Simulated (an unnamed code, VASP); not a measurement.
# Li2O: VASP beside the unnamed code

Wanted: the spread between two codes on one cell, functional and k mesh. The cell is taken from a series of VASP runs on this material, whose earlier steps may have relaxed, scaled or displaced it; both programs get it as it stands. Other levels of theory on this material are compared in a session of their own.

Method: plane waves, with VASP 6.6.1 beside it; band structure at r2SCAN and dielectric response at LDA, in the unnamed code.

## 1. The starting structure

The structure is cubic, space group Fm-3m (No. 225). Conventional cell: a = 4.620 Å, b = 4.620 Å, c = 4.620 Å, α = 90.00°, β = 90.00°, γ = 90.00°. Nearest to O lie 8 Li at 2.00 Å. Nearest to Li lie 4 O at 2.00 Å. Farther neighbours and most contacts between anions are not listed.

Structure file:

```cif
data_structure
_symmetry_space_group_name_H-M 'Fm-3m'
_symmetry_Int_Tables_number 225
_cell_length_a 4.6200
_cell_length_b 4.6200
_cell_length_c 4.6200
_cell_angle_alpha 90.000
_cell_angle_beta 90.000
_cell_angle_gamma 90.000
_cell_volume 98.61
loop_
_atom_site_label
_atom_site_type_symbol
_atom_site_symmetry_multiplicity
_atom_site_Wyckoff_symbol
_atom_site_fract_x
_atom_site_fract_y
_atom_site_fract_z
_atom_site_occupancy
O1 O 4 a 0.00000 0.00000 0.00000 1
Li1 Li 8 c 0.25000 0.25000 0.75000 1
```

## 2. VASP: band structure, r2SCAN

Levels along a path test the potential and the projectors away from the mesh points.

Lines of VASP's logs that name or quote its potential files are left out.

File INCAR:

```
SYSTEM = Li2O
PREC = Accurate
ENCUT = 580
EDIFF = 1E-06
NELM = 100
ISMEAR = 0
SIGMA = 0.03
LREAL = .FALSE.
ALGO = Normal
METAGGA = R2SCAN
LASPH = .TRUE.
NBANDS = 19
LORBIT = 11
LWAVE = .FALSE.
LCHARG = .FALSE.
KPAR = 4
```

File POSCAR:

```
Li2O
1.0
    0.0000000000      2.3100000000      2.3100000000
    2.3100000000      0.0000000000      2.3100000000
    2.3100000000      2.3100000000      0.0000000000
O Li
1 2
Direct
    0.0000000000      0.0000000000      0.0000000000
    0.7500000000      0.7500000000      0.7500000000
    0.2500000000      0.2500000000      0.2500000000
```

File KPOINTS:

```
Automatic mesh
0
Gamma
8 8 8
0 0 0
```

File KPOINTS_OPT:

```
Line mode
10
Line-mode
Reciprocal
  0.00000000   0.00000000   0.00000000 GAMMA
  0.50000000   0.00000000   0.50000000 X

  0.50000000   0.00000000   0.50000000 X
  0.50000000   0.25000000   0.75000000 W

  0.50000000   0.25000000   0.75000000 W
  0.37500000   0.37500000   0.75000000 K

  0.37500000   0.37500000   0.75000000 K
  0.00000000   0.00000000   0.00000000 GAMMA

  0.00000000   0.00000000   0.00000000 GAMMA
  0.50000000   0.50000000   0.50000000 L

  0.50000000   0.50000000   0.50000000 L
  0.62500000   0.25000000   0.62500000 U

  0.62500000   0.25000000   0.62500000 U
  0.50000000   0.25000000   0.75000000 W

  0.50000000   0.25000000   0.75000000 W
  0.50000000   0.50000000   0.50000000 L

  0.50000000   0.50000000   0.50000000 L
  0.37500000   0.37500000   0.75000000 K

  0.62500000   0.25000000   0.62500000 U
  0.50000000   0.00000000   0.50000000 X
```

Potentials, in the order of the species: O and Li_sv (PBE family, release 64).

The run is started by

```bash
$ mpirun -np 4 vasp_std
```

Numbers of over 12 decimals in the logs are rounded to 6 here.

The program printed:

```text
[banner, memory and clock lines left out]
running    4 mpi-ranks, on    1 nodes
 distrk:  each k-point on    1 cores,    4 groups
 distr:  one band on    1 cores,    1 groups

 POSCAR found type information on POSCAR O Li
 POSCAR found :  2 types and       3 ions
|                                                                             |
|               ----> ADVICE to this user running VASP <----                  |
|                                                                             |
|     You enforced a specific xc type in the INCAR file but a different       |
|     [... a line on the potential file left out ...]
|     I HOPE YOU KNOW WHAT YOU ARE DOING!                                     |
|                                                                             |

 LDA part: xc-table for (None), standard interpolation
 POSCAR, INCAR and KPOINTS ok, starting setup
 FFT: planning ... GRIDC
 FFT: planning ... GRID_SOFT
 FFT: planning ... GRID
 WAVECAR not read
 entering main loop
       N       E                     dE             d eps       ncg     rms          rms(c)
DAV:   1     0.537654587154E+02    0.53765E+02   -0.57427E+03  1102   0.753E+02
DAV:   2    -0.158487335652E+02   -0.69614E+02   -0.66078E+02  1387   0.200E+02
DAV:   3    -0.213166526559E+02   -0.54679E+01   -0.53904E+01  1759   0.410E+01
DAV:   4    -0.214416168887E+02   -0.12496E+00   -0.12484E+00  1335   0.706E+00
DAV:   5    -0.214426215285E+02   -0.10046E-02   -0.10046E-02  1354   0.568E-01    0.674E+00
DAV:   6    -0.167049531431E+02    0.47377E+01   -0.37014E+00  1185   0.852E+00    0.202E+00
DAV:   7    -0.168020598028E+02   -0.97107E-01   -0.16196E-01  1316   0.251E+00    0.161E+00
DAV:   8    -0.168462306066E+02   -0.44171E-01   -0.19009E-01  1154   0.254E+00    0.964E-01
DAV:   9    -0.168356816772E+02    0.10549E-01   -0.10484E-01  1331   0.163E+00    0.474E-01
DAV:  10    -0.168311297932E+02    0.45519E-02   -0.86684E-03  1308   0.440E-01    0.226E-01
DAV:  11    -0.168307407048E+02    0.38909E-03   -0.16826E-03  1289   0.258E-01    0.264E-02
DAV:  12    -0.168308485649E+02   -0.10786E-03   -0.38244E-05  1532   0.431E-02    0.120E-02
DAV:  13    -0.168309468817E+02   -0.98317E-04   -0.89105E-06  1491   0.147E-02    0.604E-03
DAV:  14    -0.168309514216E+02   -0.45399E-05   -0.20239E-06  1284   0.753E-03    0.228E-03
DAV:  15    -0.168309398715E+02    0.11550E-04   -0.11694E-07   743   0.222E-03    0.109E-03
DAV:  16    -0.168309370847E+02    0.27867E-05   -0.74234E-08   683   0.134E-03    0.102E-04
DAV:  17    -0.168309381368E+02   -0.10520E-05   -0.78771E-09   662   0.589E-04    0.502E-05
DAV:  18    -0.168309386702E+02   -0.53341E-06   -0.55005E-10   617   0.140E-04
   1 F= -.16830939E+02 E0= -.16830939E+02  d E =-.851642E-55
 Start KPOINTS_OPT (optional k-point list driver)
k-point batch [1-29\100]
       N       E                     dE             ncg
DAV:   1    -0.392294917184E+04   -0.17645E+05     1110
DAV:   2    -0.578834498490E+04   -0.18654E+04     1384
DAV:   3    -0.594678982990E+04   -0.15844E+03     1802
DAV:   4    -0.595003275638E+04   -0.32429E+01     1341
DAV:   5    -0.595005929322E+04   -0.26537E-01     1420
DAV:   6    -0.595005958097E+04   -0.28774E-03     1370
DAV:   7    -0.595005958496E+04   -0.39956E-05     1220
DAV:   8    -0.595005958505E+04   -0.91964E-07      954
[...]
k-point batch [88-100\100]
       N       E                     dE             ncg
DAV:   1     0.657364273098E+04   -0.95932E+04      494
DAV:   2     0.575589691890E+04   -0.81775E+03      629
DAV:   3     0.567961133652E+04   -0.76286E+02      816
DAV:   4     0.567856317277E+04   -0.10482E+01      609
DAV:   5     0.567855366021E+04   -0.95126E-02      622
DAV:   6     0.567855351491E+04   -0.14530E-03      620
DAV:   7     0.567855351271E+04   -0.22001E-05      620
DAV:   8     0.567855351268E+04   -0.35313E-07      420
```

Hardware: 4 MPI ranks of AMD EPYC 7R43 (Zen 3), shared host.

OUTCAR, selected parts (step 2):

```text
ion  position               nearest neighbor table
   1  0.000  0.000  0.000-   2 2.00   2 2.00   2 2.00   2 2.00   3 2.00   3 2.00   3 2.00   3 2.00

  LATTYP: Found a face centered cubic cell.
 ALAT       =     4.6200000000

 Subroutine GETGRP returns: Found 48 space group operations
 (whereof 48 operations were pure point group operations)

The static configuration has the point symmetry O_h .

 Found     29 irreducible k-points:

   k-points           NKPTS =     29   k-points in BZ     NKDIM =     29   number of bands    NBANDS=     19

   dimension x,y,z NGX =    28 NGY =   28 NGZ =   28
   dimension x,y,z NGXF=    56 NGYF=   56 NGZF=   56

   ENCUT  =  580.0 eV  42.63 Ry    6.53 a.u.   6.42  6.42  6.42*2*pi/ulx,y,z

   NELECT =      12.0000    total number of electrons

 k-points in reciprocal lattice and weights: Automatic mesh
   0.00000000  0.00000000  0.00000000       0.002
   0.12500000  0.00000000  0.00000000       0.016
   0.25000000  0.00000000  0.00000000       0.016
   0.37500000  0.00000000  0.00000000       0.016
   0.50000000  0.00000000  0.00000000       0.008
   0.12500000  0.12500000  0.00000000       0.012
   0.25000000  0.12500000  0.00000000       0.047
   0.37500000  0.12500000  0.00000000       0.047
   0.50000000  0.12500000  0.00000000       0.047
[...]
-0.37500000  0.50000000  0.12500000       0.023
  -0.25000000  0.50000000  0.25000000       0.012

 average (electrostatic) potential at core
       1 -74.7126       2 -64.9502       3 -64.9502

 E-fermi :   1.2571

 k-point     1 :       0.0000    0.0000    0.0000
  band No.  band energies     occupation
    ...
      2     -43.0294      2.00000
      3     -15.4427      2.00000
      4       0.9318      2.00000
      5       0.9318      2.00000
      6       0.9318      2.00000
      7       7.0166      0.00000
      8      14.0231      0.00000
      9      14.0232      0.00000
     10      14.0232      0.00000
     11      21.1260      0.00000
    ...

 k-point     2 :       0.1250    0.0000    0.0000
  band No.  band energies     occupation
    ...
      2     -43.0401      2.00000
      3     -15.4154      2.00000
      4       0.4392      2.00000
      5       0.8605      2.00000
      6       0.8605      2.00000
      7       7.4256      0.00000
      8      14.0311      0.00000
      9      14.2381      0.00000
     10      14.2382      0.00000
     11      19.6551      0.00000
    ...

 k-point     3 :       0.2500    0.0000    0.0000
  band No.  band energies     occupation
    ...
      2     -43.0701      2.00000
      3     -15.3462      2.00000
      4      -0.5824      2.00000
      5       0.6983      2.00000
      6       0.6983      2.00000
      7       8.4339      0.00000
      8      13.7670      0.00000
      9      14.4495      0.00000
     10      14.4496      0.00000
     11      18.8623      0.00000
    ...

  Total       -0.4467857     -0.4467857     -0.4467857      0.0000000      0.0000000      0.0000000
  in kB      -29.0364765    -29.0364765    -29.0364765      0.0000000      0.0000000      0.0000000
  external PRESSURE =     -29.0364765 kB  Pullay stress =       0.0000000 kB

  energy-cutoff  :      580.00
  volume of cell :       24.65
      direct lattice vectors                 reciprocal lattice vectors
     0.000000000  2.310000000  2.310000000    -0.216450216  0.216450216  0.216450216
     2.310000000  0.000000000  2.310000000     0.216450216 -0.216450216  0.216450216
     2.310000000  2.310000000  0.000000000     0.216450216  0.216450216 -0.216450216

 POSITION                                       TOTAL-FORCE (eV/Angst)
 -----------------------------------------------------------------------------------
      0.00000      0.00000      0.00000         0.000000      0.000000      0.000000
      3.46500      3.46500      3.46500        -0.000000     -0.000000     -0.000000
      1.15500      1.15500      1.15500         0.000000      0.000000      0.000000
 -----------------------------------------------------------------------------------
    total drift:                                0.000000      0.000000      0.000000

  FREE ENERGIE OF THE ION-ELECTRON SYSTEM (eV)
  ---------------------------------------------------
  free  energy   TOTEN  =       -16.8309386702 eV

  energy  without entropy=      -16.8309386702  energy(sigma->0) =      -16.83093867

 total charge
# of ion       s       p       d       tot
------------------------------------------
    1        1.534   3.526   0.000   5.060
    2        2.032   0.034   0.000   2.066
    3        2.032   0.034   0.000   2.066
--------------------------------------------------
tot          5.598   3.594   0.000   9.191

[... 3 further parts left out ...]
```

The run ends at a pressure of -2.90 GPa.

## 3. The unnamed code: band structure, r2SCAN

The unnamed code runs on its default PAW (the set named soft_2) files.

The same cell, functional, mesh and smearing now go to the unnamed code, which takes its cutoff from its data sets.

File input.yaml:

```yaml
crystal:
  lattice:
    - [0.0, 2.31, 2.31]
    - [2.31, 0.0, 2.31]
    - [2.31, 2.31, 0.0]
  atoms:
    - { symbol: O, position: [0.0, 0.0, 0.0] }
    - { symbol: Li, position: [0.75, 0.75, 0.75] }
    - { symbol: Li, position: [0.25, 0.25, 0.25] }
hamiltonian:
  xc: r2scan
  pseudopotentials: { kind: paw }
kpoints:
  mp_grid: { grid: [8, 8, 8] }
  band_path:
    path:
      - [0.0, 0.0, 0.0]
      - [0.16667, 0.0, 0.16667]
      - [0.33333, 0.0, 0.33333]
      - [0.5, 0.0, 0.5]
      - [0.5, 0.08333, 0.58333]
      - [0.5, 0.19444, 0.69444]
      - [0.5, 0.25, 0.75]
      - [0.45833, 0.29167, 0.75]
      - [0.40278, 0.34722, 0.75]
      - [0.375, 0.375, 0.75]
      - [0.20833, 0.20833, 0.41667]
      - [0.08333, 0.08333, 0.16667]
      - [0.0, 0.0, 0.0]
      - [0.22222, 0.22222, 0.22222]
      - [0.38889, 0.38889, 0.38889]
      - [0.51389, 0.47222, 0.51389]
      - [0.55556, 0.38889, 0.55556]
      - [0.61111, 0.27778, 0.61111]
      - [0.61111, 0.25, 0.63889]
      - [0.56944, 0.25, 0.68056]
      - [0.51389, 0.25, 0.73611]
      - [0.5, 0.27778, 0.72222]
      - [0.5, 0.38889, 0.61111]
      - [0.5, 0.47222, 0.52778]
      - [0.48611, 0.48611, 0.52778]
      - [0.43056, 0.43056, 0.63889]
      - [0.38889, 0.38889, 0.72222]
      - [0.59722, 0.19444, 0.59722]
      - [0.55556, 0.11111, 0.55556]
      - [0.5, 0.0, 0.5]
    npoints: 1
scf:
  occupations: { method: gaussian, width: 0.03 }
  n_extra_bands: 7
output:
  forces: true
  stress: true
  eigenvalues: true
  write_density: true
  write_potential: true
  elf: true
  volumetric_format: npy
```

The run is started by

```bash
$ dft run input.yaml --threads 2 --pin off --max-ram 4608MiB --backend cpu --events-out ev --progress --plain --runs-dir out
```

The program printed:

```text
scf.n_extra_bands = 7 over 6 filled bands (N_el = 12.0): the run solves 13 bands
Engine: dft, aarch64-unknown-linux-gnu
Pseudopotentials: kind: paw
Pseudopotential: O, paw, valence charge 6, recommended cutoff 500 eV (meta_gga), O.paw
Pseudopotential: Li, paw, valence charge 3, recommended cutoff 500 eV (meta_gga), Li.paw
Functional definition: r2SCAN
  parameter k0 = 0.174
  parameter k1 = 0.065
  parameter a1 = 4.9479
  exchange = r2scan_x(k0 = k0, k1 = k1, a1 = a1)
  correlation = r2scan_c
Crystal: 3 atoms, lattice volume = 24.653 Å³
Basis set: ecut = 500 eV, 609 PW (Γ), exchange–correlation on 96×96×96 points (64 copies of the dense FFT grid, shifted against one another)
Bands: 13, of which v1, the nominal top of the filled ones, is band 6 counted from 1 (5 counted from 0)
Symmetry: 48 space group operations
Space group: Fm-3m (ITA 225), of the structure as read, at distance tolerance 2.9e-5 Å
k-points: 29 of 512
Non-local potential: O, projectors of the file, l = 0: 2, l = 1: 2, l = 2: 1
Non-local potential: Li, projectors of the file, l = 0: 3, l = 1: 2, l = 2: 1
PAW form: soft (Blöchl's): semilocal exchange-correlation on the pseudo side does not see the compensation charge
PAW frozen core: O, regenerated for the run's functional (the file was generated under x = pbe(κ = 0.804, μ = 0.219515), c = pbe(β = 0.066725))
PAW one-centre angular grid: O, 302 points (default); XC on 160 Gauss nodes
PAW one-centre angular grid: Li, 302 points (default); XC on 327 of its mesh's 2665 points in the sphere
Initial density: superposition of atomic densities (neutral atoms: chi_scale 0, normalization atom), corrected by the library's trained network
Initial wavefunctions: pseudopotential atomic-orbital guess
Functional: x = r2scan, c = r2scan; τ floored in thin density (d = 2e-4 eV/Å³)
SCF iter   1: F=—  HF=-982.099818 eV  |F-HF|=—  |Δ(HF+E_count)|=         —  Δρ=6.80e-3  dr2=1.27e-2  dr2_τ=5.94e-2  ethr=1.77e-3  ⟨swp⟩=5.7  Hψ=1956  notcnv=0  defer=22
preconditioner: auto → none  [insulator: Δε(μ)=5.821 eV  Ē_g=20.892 eV  σ=0.030 eV  W_gap=1.00  n_scr=8 (ndim 8)  ℏωp=21.2 eV  f_vac=0.000  D(μ)=0.00/eV (n_scr^D=0)  ε∞_Penn≈2.0]
SCF iter   2: F=—  HF=-982.191207 eV  |F-HF|=—  |Δ(HF+E_count)|=   9.14e-2  Δρ=5.31e-3  dr2=2.44e-3  dr2_τ=7.50e-4  ethr=1.06e-4  ⟨swp⟩=3.0  Hψ=1051  notcnv=0  defer=58
SCF iter   3: F=—  HF=-982.190942 eV  |F-HF|=—  |Δ(HF+E_count)|=   2.65e-4  Δρ=1.76e-3  dr2=5.59e-4  dr2_τ=4.52e-5  ethr=2.04e-5  ⟨swp⟩=2.2  Hψ=532  notcnv=0  defer=58
SCF iter   4: F=—  HF=-982.190885 eV  |F-HF|=—  |Δ(HF+E_count)|=   5.73e-5  Δρ=6.53e-4  dr2=5.29e-5  dr2_τ=4.98e-6  ethr=4.66e-6  ⟨swp⟩=1.0  Hψ=319  notcnv=0  defer=58
SCF iter   5: F=—  HF=-982.190879 eV  |F-HF|=—  |Δ(HF+E_count)|=   6.37e-6  Δρ=1.49e-4  dr2=1.48e-6  dr2_τ=3.45e-7  ethr=4.41e-7  ⟨swp⟩=1.0  Hψ=319  notcnv=0  defer=58
SCF iter   6: F=-982.190879 eV  HF=-982.190879 eV  |F-HF|=3.33e-8  |Δ(HF+E_count)|=   1.96e-7  Δρ=2.70e-5  dr2=5.62e-8  dr2_τ=9.04e-9  ethr=8.33e-10  ⟨swp⟩=8.5  Hψ=2084  notcnv=0
SCF 1 converged in 6 iterations: F = -982.190879 eV  dr2 = 5.62e-8
  greatest PAW one-centre occupation: 0.999 electrons in one spin orbital (limit 2), on the Li atom at site 2 (counted from 0), in its partial waves of l = 0
NSCF: frozen V_eff on 30 k-points
SCF converged after 6 iterations
Free energy (F): -982.190879 eV
Harris-Foulkes:  -982.190879 eV  (|F-HF|=3.33e-8)
Internal energy: -982.190879 eV  (E = F + TS)
E sigma→0 (E₀):  -982.190879 eV
Fermi energy:    5.374935 eV
--- Per-component energies (eV) ---
  E_band       = -185.328677
  E_kinetic    = 223.807031
  E_local      = -569.553104  (includes V_loc(G=0)·N_el)
  E_nonlocal   = -18.842424
  E_hartree    = 189.124841
  E_xc         = -96.631792
  E_vxc        = -139.216108  (∫ρ·V_xc dr)
  E_paw        = -203.681266  (= ΣΔE_a)
  E_vpaw       = -68.842026  (= ΣTr[D̂ρ^β])
  E_aug_tail   = 0.000841  (compensation charges beyond the density's cutoff)
  E_vtau       = 9.065228  (kinetic-family band-sum trace: ∫τ·v_τ [+ j·A + Jᵃ·Aᵃ] dr)
  E_ewald      = -506.383066
  E_core_change = -0.031941  (= ΣΔE_core)
  E_smearing   = -0.000000  (= −TS)
  E_closure    = 0.000000  (closes the sum)
  Σ components = -982.190879   (vs F -982.190879, Δ=0.00e0)
--- Forces (eV/Å), atoms counted from 1 ---
  atom   1  O     -0.00000000     0.00000000    -0.00000000
  atom   2  Li    -0.00000000     0.00000000     0.00000000
  atom   3  Li    -0.00000000    -0.00000000    -0.00000000
  max |Σ_I F_I| component: 7.40e-17 eV/Å
--- Stress (GPa, compression-positive) ---
       -2.524261       0.000000       0.000000
        0.000000      -2.524261       0.000000
       -0.000000       0.000000      -2.524261
  P = ⅓ Tr σ = -2.5243 GPa (-25.243 kbar)
--- Band table (eV; the first three rows and the last of 29) ---
  k-point 0: bands = [... 2 lower, -13.8776, 2.5246, 2.5246, 2.5246, 8.4869, 15.5795, 15.5795, 15.5795, ... 3 higher]
  k-point 1: bands = [... 2 lower, -13.8481, 2.0235, 2.4541, 2.4541, 8.9131, 15.5803, 15.7953, 15.7953, ... 3 higher]
  k-point 2: bands = [... 2 lower, -13.7734, 0.9898, 2.2931, 2.2931, 9.9492, 15.2979, 16.0165, 16.0165, ... 3 higher]
  k-point 28: bands = [... 2 lower, -13.6003, 0.7528, 1.0326, 1.0326, 10.4245, 13.9126, 17.7644, 17.7644, ... 3 higher]
```

The job ended after 2.3 s (2 threads of Arm Neoverse N1, shared host; peak memory 0.32 GiB; 3.8 s of CPU time).

The column dr2 measures how far the density is from self-consistency, as an energy; F and HF (Harris–Foulkes) agree once it is small.

## 4. Comparison

Known differences besides the potentials themselves: VASP keeps PBE cores, the unnamed code makes them for the functional; the cutoff is 500 eV in the unnamed code and 580 eV in VASP. Total energies have different zeros and are not compared.

Compared:

| quantity | unnamed code | VASP | difference |
| --- | --- | --- | --- |
| pressure (GPa) | -2.52 | -2.90 | +0.38 |
| gap over the path points (eV) | 5.701 | 5.666 | +0.035 |

Levels at points of the path, from each program's valence-band top (eV; 3 filled, then empty):

| k (reciprocal lattice) | unnamed code | VASP |
| --- | --- | --- |
| 0.000 0.000 0.000 | 0.00 0.00 0.00 5.96 13.05 | 0.00 0.00 0.00 6.08 13.09 |
| 0.167 0.000 0.167 | -0.62 -0.38 -0.38 6.68 13.32 | -0.60 -0.38 -0.38 6.76 13.36 |
| 0.333 0.000 0.333 | -1.39 -1.06 -1.06 6.45 14.13 | -1.34 -1.07 -1.07 6.44 14.18 |
| 0.500 0.000 0.500 | -1.62 -1.37 -1.37 5.70 14.69 | -1.56 -1.38 -1.38 5.67 14.73 |
| 0.500 0.083 0.583 | -1.60 -1.48 -1.39 6.13 13.90 | -1.55 -1.49 -1.39 6.09 13.94 |
| 0.500 0.194 0.694 | -1.73 -1.53 -1.45 7.52 11.86 | -1.74 -1.50 -1.44 7.50 11.88 |
| 0.500 0.250 0.750 | -1.77 -1.49 -1.49 7.90 11.39 | -1.79 -1.47 -1.47 7.88 11.40 |
| 0.458 0.292 0.750 | -1.85 -1.51 -1.34 7.73 11.66 | -1.86 -1.48 -1.33 7.70 11.68 |
| 0.403 0.347 0.750 | -1.97 -1.52 -1.11 7.35 12.43 | -1.97 -1.49 -1.12 7.33 12.48 |
| 0.375 0.375 0.750 | -1.98 -1.52 -1.07 7.29 12.61 | -1.98 -1.48 -1.08 7.26 12.66 |

Among the levels compared at these points, filled levels agree within 55 meV and empty ones within 122 meV.

(Part 1 of 2 ends here.)

[Lines on the potential files, build, host, timing and source positions are cut from VASP's logs without a mark.]

[Logs are printed without paths, hosts, clocks, repeated set-up lines and the standing remarks that a program may print on its own settings, such as how far it seeks lower states.]

[Hosts, paths, dates, database ids (printed as entryN), source tags and the programs' standing remarks are cut or masked in the printed files.]
